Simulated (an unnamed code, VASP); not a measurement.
# Cross-check of InSe between VASP and the unnamed code, part 2 of 2

One calculation is typed for both programs; each brings its own data sets and cutoff. How far apart do they land?

VASP 6.6.1 and the unnamed code.

So far: The structure; VASP: relaxation of cell and atoms, PBEsol.

## 3. The unnamed code: relaxation of cell and atoms, PBEsol

Level of this step: the unnamed code beside VASP: Kohn-Sham DFT, plane waves, PBEsol (unnamed code).

The unnamed code runs on its default PAW (the set named soft_2) files.

The same cell, functional, mesh and smearing now go to the unnamed code, which takes its cutoff from its data sets.

The input, input.yaml:

```yaml
crystal:
  lattice:
    - [2.0198032681, 1.1661339606, 8.3990152565]
    - [-2.0198032681, 1.1661339606, 8.3990152565]
    - [0.0, -2.3322679211, 8.3990152565]
  atoms:
    - { symbol: In, position: [0.8878, 0.8878, 0.8878] }
    - { symbol: In, position: [0.0, 0.0, 0.0] }
    - { symbol: Se, position: [0.17, 0.17, 0.17] }
    - { symbol: Se, position: [0.3845, 0.3845, 0.3845] }
hamiltonian:
  xc: pbesol
  pseudopotentials: { kind: paw }
kpoints:
  mp_grid: { grid: [6, 6, 6] }
scf:
  occupations: { method: gaussian, width: 0.03 }
relax:
  f_tol: 0.01
  max_steps: 60
  cell: { stress_tol: 0.05 }
output:
  forces: true
  stress: true
  write_density: true
  write_potential: true
  elf: true
  volumetric_format: npy
```

Run with:

```sh
dft run input.yaml --threads 4 --pin off --max-ram 9216MiB --backend cpu --events-out ev --progress --plain --runs-dir out
```

Numbers of over 12 decimals in the logs are rounded to 6 here.

Log:

```text
basis.fft_grid_basis auto: the FFT boxes are laid along the combinations [[1, -1, 0], [0, 1, 0], [0, -1, 1]] of the cell's own vectors, 4.040, 8.717 and 4.040 Å long. The dense box has 30×60×30 points. Along the cell's own vectors, as sized, it would have 60×60×60, 4.00 times as many. Of the 6 symmetry operations that the crystal satisfies within crystal.symmetry.tolerance (time reversal apart; of a slab, those that  [...]
Engine: dft, aarch64-unknown-linux-gnu
Pseudopotentials: kind: paw
Pseudopotential: In, paw, valence charge 13, recommended cutoff 420 eV (normal), In.paw
Pseudopotential: Se, paw, valence charge 16, recommended cutoff 420 eV (normal), Se.paw
Functional definition: PBEsol
  exchange = pbesol_x
  correlation = pbesol_c
Crystal: 4 atoms, lattice volume = 118.696 Å³
Basis set: ecut = 420 eV, 2321 PW (Γ), FFT grids on a1−a2, a2, −a2+a3, exchange–correlation on 60×120×60 points (8 copies of the dense FFT grid, shifted against one another)
Bands: 35, of which v1, the nominal top of the filled ones, is band 29 counted from 1 (28 counted from 0)
Symmetry: 6 space group operations
Space group: R3m (ITA 160), of the structure as read, at distance tolerance 4.9e-5 Å
k-points: 32 of 216 (time reversal used)
Non-local potential: In, projectors of the file, l = 0: 2, l = 1: 2, l = 2: 2, l = 3: 2
Non-local potential: Se, projectors of the file, l = 0: 2, l = 1: 2, l = 2: 3, l = 3: 1
PAW form: soft (Blöchl's): semilocal exchange-correlation on the pseudo side does not see the compensation charge
PAW frozen core: In, regenerated for the run's functional, and the local potential with it (the file was generated under x = pbe(κ = 0.804, μ = 0.219515), c = pbe(β = 0.066725))
PAW frozen core: Se, regenerated for the run's functional, and the local potential with it (the file was generated under x = pbe(κ = 0.804, μ = 0.219515), c = pbe(β = 0.066725))
PAW one-centre angular grid: In, 590 points (default); XC on 64 Gauss nodes
PAW one-centre angular grid: Se, 590 points (default); XC on 64 Gauss nodes
Initial density: superposition of atomic densities (neutral atoms: chi_scale 0, normalization atom), corrected by the library's trained network
Initial wavefunctions: pseudopotential atomic-orbital guess
Functional: x = pbesol(κ = 0.804, μ = 0.123457), c = pbesol(β = 0.046)
SCF iter   1: F=—  HF=-21901.151565 eV  |F-HF|=—  |Δ(HF+E_count)|=         —  Δρ=3.84e-3  dr2=4.02e-2  ethr=1.77e-3  ⟨swp⟩=6.8  Hψ=4635  notcnv=0
preconditioner: auto → Resta (q_TF=auto, 2.421 Å⁻¹)  ε∞=3.3  [insulator: Δε(μ)=0.215 eV  Ē_g=13.760 eV  σ=0.030 eV  W_gap=1.00  n_scr=30 (ndim 8)  ℏωp=21.0 eV  f_vac=0.087  D(μ)=0.00/eV (n_scr^D=0)  ε∞_Penn≈3.3]
SCF iter   2: F=—  HF=-21901.140030 eV  |F-HF|=—  |Δ(HF+E_count)|=   1.15e-2  Δρ=1.60e-3  dr2=3.09e-3  ethr=6.93e-5  ⟨swp⟩=3.3  Hψ=2174  notcnv=0  defer=37
SCF iter   3: F=—  HF=-21901.139465 eV  |F-HF|=—  |Δ(HF+E_count)|=   5.65e-4  Δρ=6.79e-4  dr2=6.94e-4  ethr=5.33e-6  ⟨swp⟩=2.0  Hψ=1685  notcnv=0  defer=37
SCF iter   4: F=—  HF=-21901.139521 eV  |F-HF|=—  |Δ(HF+E_count)|=   5.64e-5  Δρ=2.02e-4  dr2=6.02e-5  ethr=1.20e-6  ⟨swp⟩=2.0  Hψ=1303  notcnv=0  defer=37
SCF iter   5: F=—  HF=-21901.139562 eV  |F-HF|=—  |Δ(HF+E_count)|=   4.11e-5  Δρ=3.44e-5  dr2=1.92e-6  ethr=1.04e-7  ⟨swp⟩=2.0  Hψ=1371  notcnv=0  defer=37
SCF iter   6: F=-21901.139565 eV  HF=-21901.139565 eV  |F-HF|=9.71e-8  |Δ(HF+E_count)|=   2.82e-6  Δρ=7.93e-6  dr2=9.64e-8  ethr=1.72e-10  ⟨swp⟩=7.0  Hψ=7296  notcnv=0
SCF 1 converged in 6 iterations: F = -21901.139565 eV  dr2 = 9.64e-8
  greatest PAW one-centre occupation: 1.000 electrons in one spin orbital (limit 2), on the Se atom at site 2 (counted from 0), in its partial waves of l = 2
relax step   1: F+E_penalty+E_count = -21901.13956532 eV  Δ(F+E_penalty+E_count) = +0.000e0 eV  max|allowed force component| = 2.023e-1 eV/Å  Δτ_max = 0.0000 Å  P = -1.185 GPa  Ω = 118.696 Å³  (6 SCF iters, dr2 threshold 1.00e-7 eV, accepted)
[...]
relax step   2: F+E_penalty+E_count = -21901.06662244 eV  Δ(F+E_penalty+E_count) = +7.294e-2 eV  max|allowed force component| = 7.256e-1 eV/Å  Δτ_max = 0.1582 Å  P = +2.013 GPa  Ω = 117.215 Å³  energy of the carried Pulay correction = +2.517e-4 eV  (7 SCF iters, dr2 threshold 4.00e-7 eV, rejected (line search))
[...]
relax step   3: F+E_penalty+E_count = -21901.15394145 eV  Δ(F+E_penalty+E_count) = -1.438e-2 eV  max|allowed force component| = 3.317e-2 eV/Å  Δτ_max = 0.0323 Å  P = -0.169 GPa  Ω = 117.296 Å³  energy of the carried Pulay correction = +2.378e-4 eV  (11 SCF iters, accepted)
[...]
relax step   4: F+E_penalty+E_count = -21901.15444988 eV  Δ(F+E_penalty+E_count) = -5.084e-4 eV  max|allowed force component| = 2.531e-3 eV/Å  Δτ_max = 0.0085 Å  P = +0.026 GPa  Ω = 117.096 Å³  energy of the carried Pulay correction = +2.721e-4 eV  (5 SCF iters, dr2 threshold 1.06e-7 eV, accepted)
[...]
relax step   5: F+E_penalty+E_count = -21901.15445218 eV  Δ(F+E_penalty+E_count) = -2.295e-6 eV  max|allowed force component| = 1.226e-3 eV/Å  Δτ_max = 0.0021 Å  P = +0.008 GPa  Ω = 117.217 Å³  energy of the carried Pulay correction = +2.514e-4 eV  (5 SCF iters, dr2 threshold 7.96e-9 eV, accepted)
[...]
relax step   6: F+E_penalty+E_count = -21901.15419435 eV  Δ(F+E_penalty+E_count) = +2.578e-4 eV  max|allowed force component| = 1.264e-3 eV/Å  Δτ_max = 0.0000 Å  P = +0.009 GPa  Ω = 117.217 Å³  stress off target by 2.87e-2 GPa  SCF on the basis re-selected at this cell (its energy is not comparable with the rows above)  (6 SCF iters)
basis re-selected at this cell: Δ(F+E_penalty+E_count) = +2.578e-4 eV, ΔP = +0.001 GPa vs the last step (what re-selecting the basis moved, of the pressure what is left beyond the Pulay correction that the steps carried, after the strain that the cell walked since its last selection, with what the two solves' SCF thresholds leave and, on support functions, any second-order correction that the steps lacked; it is no measure of the basis error at this ecutwfc). The dense FFT grid was sized anew with the basis: this SCF ran on 27×60×27 points, the steps before it on 30×60×30, so part of this shift can come from that change (see relax.cell in the input reference). [rest of the remark cut]
SCF converged after 6 iterations
Free energy (F): -21901.154194 eV
Harris-Foulkes:  -21901.154194 eV  (|F-HF|=2.55e-11)
Internal energy: -21901.154194 eV  (E = F + TS)
E sigma→0 (E₀):  -21901.154194 eV
Fermi energy:    7.284533 eV
--- Per-component energies (eV) ---
  E_band       = -922.471618
  E_kinetic    = 723.125914
  E_local      = -7919.476448  (includes V_loc(G=0)·N_el)
  E_nonlocal   = -448.447380
  E_hartree    = 3643.919898
  E_xc         = -632.906035
  E_vxc        = -395.002716  (∫ρ·V_xc dr)
  E_paw        = -11904.094791  (= ΣΔE_a)
  E_vpaw       = -170.509749  (= ΣTr[D̂ρ^β])
  E_aug_tail   = -0.001160  (compensation charges beyond the density's cutoff)
  E_ewald      = -5365.762898
  E_core_change = 2.488706  (= ΣΔE_core)
  E_smearing   = -0.000000  (= −TS)
  E_closure    = -0.000000  (closes the sum)
  Σ components = -21901.154194   (vs F -21901.154194, Δ=0.00e0)
--- Forces (eV/Å), atoms counted from 1 ---
  atom   1  In     0.00000000    -0.00000000    -0.00043535
  atom   2  In     0.00000000     0.00000000     0.00055686
  atom   3  Se     0.00000000    -0.00000000    -0.00126370
  atom   4  Se     0.00000000     0.00000000     0.00114204
  max |Σ_I F_I| component: 1.63e-7 eV/Å
--- Stress (GPa, compression-positive) ---
       -0.001350       0.000000       0.000000
        0.000000      -0.001350       0.000000
        0.000000       0.000000       0.028739
  P = ⅓ Tr σ = 0.0087 GPa (0.087 kbar)
--- Band table (eV; the first three rows and the last of 32) ---
  k-point 0: bands = [... 25 lower, 5.8191, 5.8191, 5.9065, 5.9065, 8.7428, 9.1086, 11.4045, 11.4045, ... 2 higher]
  k-point 1: bands = [... 25 lower, 5.2867, 5.4978, 5.6265, 6.0503, 9.2050, 9.7513, 10.7385, 11.6272, ... 2 higher]
  k-point 2: bands = [... 25 lower, 4.9983, 5.0150, 5.1136, 5.8898, 8.5491, 9.1167, 10.8394, 11.2757, ... 2 higher]
  k-point 31: bands = [... 25 lower, 5.7445, 5.9881, 5.9881, 7.1133, 7.4557, 9.1713, 11.3221, 11.3221, ... 2 higher]
--- Relaxed structure (5 steps of the walk, 4 accepted, 1 SCFs on fresh bases) ---
  F+E_penalty+E_count = -21901.15419435 eV   max|allowed force component| = 1.264e-3 eV/Å   (the final SCF, on the basis selected at the relaxed cell)
  cell:  # Å, volume = 117.2168 Å³
    - [2.006122, 1.158235, 8.407846]
    - [-2.006122, 1.158235, 8.407846]
    - [0, -2.316470, 8.407846]
  atoms:
    - { symbol: In, position: [0.888873, 0.888873, 0.888873] }
    - { symbol: In, position: [-0.00106449, -0.00106449, -0.00106449] }
    - { symbol: Se, position: [0.171692, 0.171692, 0.171692] }
    - { symbol: Se, position: [0.382799, 0.382799, 0.382799] }
```

The job ended after 16 s (4 threads of Arm Neoverse V2, shared host; peak memory 0.47 GiB).

## 4. Differences

Known differences besides the PAW data sets themselves: both relaxations stop at a tolerance, which leaves soft axes loose, and VASP keeps its plane-wave basis; the data sets hold 58 valence electrons in the unnamed code (default PAW (the set named soft_2) files) and 38 in VASP; the cutoff is 420 eV in the unnamed code and 450 eV in VASP; the unnamed code makes its cores anew for this functional, VASP keeps those of its PBE data sets; VASP leaves aspherical gradient terms in its spheres out (LASPH is not set), the unnamed code keeps them; the unnamed code adds a Pulay correction to the stress that steers its cell, VASP none. Total energies have different zeros and are not compared.

Compared:

```tsv
quantity	unnamed code	VASP	difference
volume (Å³)	117.22	117.43	-0.18 %
edge a after relaxation, in the typed setting (Å)	8.721	8.734	-0.15 %
```

The walks stopped with 0.01 GPa left in the unnamed code and 0.00 GPa in VASP; each walk ends within a tolerance, so the volume difference is uncertain by about these residues over the bulk modulus, most in soft cells.

## 5. VASP: relaxation of cell and atoms, LDA

The relaxed volume is the usual yardstick between codes: its relative difference is about their pressure difference at one cell divided by the bulk modulus. The cell compared in this pair holds 111.44 Å³, against 118.70 Å³ for the pair before.

The input, INCAR:

```
SYSTEM = InSe
PREC = Accurate
ENCUT = 450
EDIFF = 1E-06
NELM = 100
ISMEAR = 0
SIGMA = 0.03
LREAL = .FALSE.
ALGO = Normal
GGA = CA
NBANDS = 25
LORBIT = 11
LWAVE = .FALSE.
LCHARG = .FALSE.
KPAR = 8
IBRION = 2
NSW = 50
ISIF = 3
EDIFFG = -0.006
```

The input, POSCAR:

```
InSe
1.0
    1.9894738778      1.1486232790      8.1279860148
   -1.9894738778      1.1486232790      8.1279860148
    0.0000000000     -2.2972465578      8.1279860148
In Se
2 2
Direct
    0.8876052236      0.8876052236      0.8876052236
    0.0001787523      0.0001787523      0.0001787523
    0.1690022668      0.1690022668      0.1690022668
    0.3855137573      0.3855137573      0.3855137573
```

The input, KPOINTS:

```
Automatic mesh
0
Gamma
6 6 6
0 0 0
```

The projector-augmented-wave data sets are In_d and Se (LDA family, release 64).

Run with:

```sh
mpirun -np 8 vasp_std
```

Log:

```text
[banner, memory and clock lines left out]
running    8 mpi-ranks, on    1 nodes
[...]
[... a notice as in an earlier step ...]

 LDA part: xc-table for (Slater(with rela. corr.)+CA(PZ))
 , standard interpolation
 POSCAR, INCAR and KPOINTS ok, starting setup
[...]
entering main loop
       N       E                     dE             d eps       ncg     rms          rms(c)
DAV:   1     0.317656520495E+03    0.31766E+03   -0.16151E+04  1600   0.152E+03
DAV:   2     0.185990425091E+02   -0.29906E+03   -0.29253E+03  1650   0.383E+02
DAV:   3    -0.157793797183E+02   -0.34378E+02   -0.33645E+02  2125   0.144E+02
DAV:   4    -0.171048747959E+02   -0.13255E+01   -0.13234E+01  1799   0.307E+01
[...]
DAV:  11    -0.166650306800E+02   -0.12095E-04   -0.59841E-05  2128   0.838E-02    0.184E-02
DAV:  12    -0.166650271323E+02    0.35477E-05   -0.10861E-05  2373   0.361E-02    0.132E-02
DAV:  13    -0.166650274581E+02   -0.32579E-06   -0.16352E-06  1245   0.850E-03
   1 F= -.16665027E+02 E0= -.16665027E+02  d E =-.166650E+02
[...]
reached required accuracy - stopping structural energy minimisation
```

Parts of OUTCAR (step 5):

```text
  Total        0.0151191      0.0151191      0.0160913      0.0000000      0.0000000      0.0000000
  in kB        0.2173633      0.2173633      0.2313401      0.0000000      0.0000000      0.0000000
  external PRESSURE =       0.2220222 kB  Pullay stress =       0.0000000 kB

 POSITION                                       TOTAL-FORCE (eV/Angst)
 -----------------------------------------------------------------------------------
      0.00000      0.00000     21.64333         0.000000      0.000000      0.000956
      0.00000      0.00000      0.00436         0.000000     -0.000000     -0.001194
      0.00000      0.00000      4.12094         0.000000     -0.000000     -0.001080
      0.00000      0.00000      9.40035         0.000000      0.000000      0.001318
 -----------------------------------------------------------------------------------
    total drift:                               -0.000000      0.000000     -0.000263

  FREE ENERGIE OF THE ION-ELECTRON SYSTEM (eV)
  ---------------------------------------------------
  free  energy   TOTEN  =       -16.6650274581 eV

  energy  without entropy=      -16.6650274508  energy(sigma->0) =      -16.66502745

[... 2 parts as in an earlier step ...]

[... 2 further parts left out ...]
[key lines of the parts left out:]
E-fermi :   4.6194
```

## 6. The unnamed code: relaxation of cell and atoms, LDA

The same cell, functional (in two slightly different forms), mesh and smearing now go to the unnamed code, which takes its cutoff from its data sets.

The cell comes out of the VASP series on this material, whose earlier steps may have relaxed, scaled or displaced it; both programs get it as it stands.

input.yaml, the sections that differ from step 3:

```yaml
crystal:
  lattice:
    - [1.9894738778, 1.148623279, 8.1279860148]
    - [-1.9894738778, 1.148623279, 8.1279860148]
    - [0.0, -2.2972465578, 8.1279860148]
  atoms:
    - { symbol: In, position: [0.8876052236, 0.8876052236, 0.8876052236] }
    - { symbol: In, position: [0.0001787523, 0.0001787523, 0.0001787523] }
    - { symbol: Se, position: [0.1690022668, 0.1690022668, 0.1690022668] }
    - { symbol: Se, position: [0.3855137573, 0.3855137573, 0.3855137573] }
hamiltonian:
  xc: lda
  pseudopotentials: { kind: paw }
output:
  forces: true
  stress: true
# kpoints, scf, relax: as in step 3
```

Run with:

```sh
dft run input.yaml --threads 4 --pin off --max-ram 9216MiB --backend cpu --events-out ev --progress --plain --runs-dir out
```

Log:

```text
[...]
Crystal: 4 atoms, lattice volume = 111.442 Å³
Basis set: ecut = 420 eV, 2205 PW (Γ), FFT grids on a1−a3, a2−a3, a3
Bands: 35, of which v1, the nominal top of the filled ones, is band 29 counted from 1 (28 counted from 0)
Symmetry: 6 space group operations
[...]
k-points: 32 of 216 (time reversal used)
[...]
cell:  # Å, volume = 111.1810 Å³
    - [1.988122, 1.147843, 8.119964]
    - [-1.988122, 1.147843, 8.119964]
    - [0, -2.295685, 8.119964]
  atoms:
    - { symbol: In, position: [0.887603, 0.887603, 0.887603] }
    - { symbol: In, position: [0.000180723, 0.000180723, 0.000180723] }
    - { symbol: Se, position: [0.169045, 0.169045, 0.169045] }
    - { symbol: Se, position: [0.385471, 0.385471, 0.385471] }
[key lines of the parts left out:]
SCF converged after 4 iterations
Free energy (F): -21682.745877 eV
Fermi energy:    7.813304 eV
P = ⅓ Tr σ = 0.0010 GPa (0.010 kbar)
```

Run time: 8.2 s. Hardware: 4 threads; peak memory 0.42 GiB; 31 s of CPU time.

## 7. Comparison

What differs besides the data sets and the points named for the pairs above, as far as they apply: the two LDA forms differ slightly; the unnamed code makes its cores anew for this functional, VASP keeps those of its LDA data sets. Total energies have different zeros and are not compared.

Both answers:

```tsv
quantity	unnamed code	VASP	difference
volume (Å³)	111.18	111.44	-0.23 %
edge a after relaxation, in the typed setting (Å)	8.438	8.446	-0.10 %
```

The walks stopped with 0.00 GPa left in the unnamed code and 0.02 GPa in VASP; each walk ends within a tolerance, so the volume difference is uncertain by about these residues over the bulk modulus, most in soft cells.

## 8. Results

```json
{"difference in volume (relaxation of cell and atoms, PBEsol)": "-0.18 %", "difference in volume (relaxation of cell and atoms, LDA)": "-0.23 %"}
```

**Reading.** The difference in volume is -0.23 % (relaxation of cell and atoms, LDA), within the 1.2 % picked in this series as the mark of a large difference, as far as the stopping tolerances let one tell. Differences of this kind measure data sets and numerical settings, not the functional's error against experiment.

[Lines on the potential files, build, host, timing and source positions are cut from VASP's logs without a mark.]

[Logs are printed without paths, hosts, clocks, repeated set-up lines and the standing remarks that a program may print on its own settings, such as how far it seeks lower states.]

[Hosts, paths, dates, database ids (printed as entryN), source tags and the programs' standing remarks are cut or masked in the printed files.]
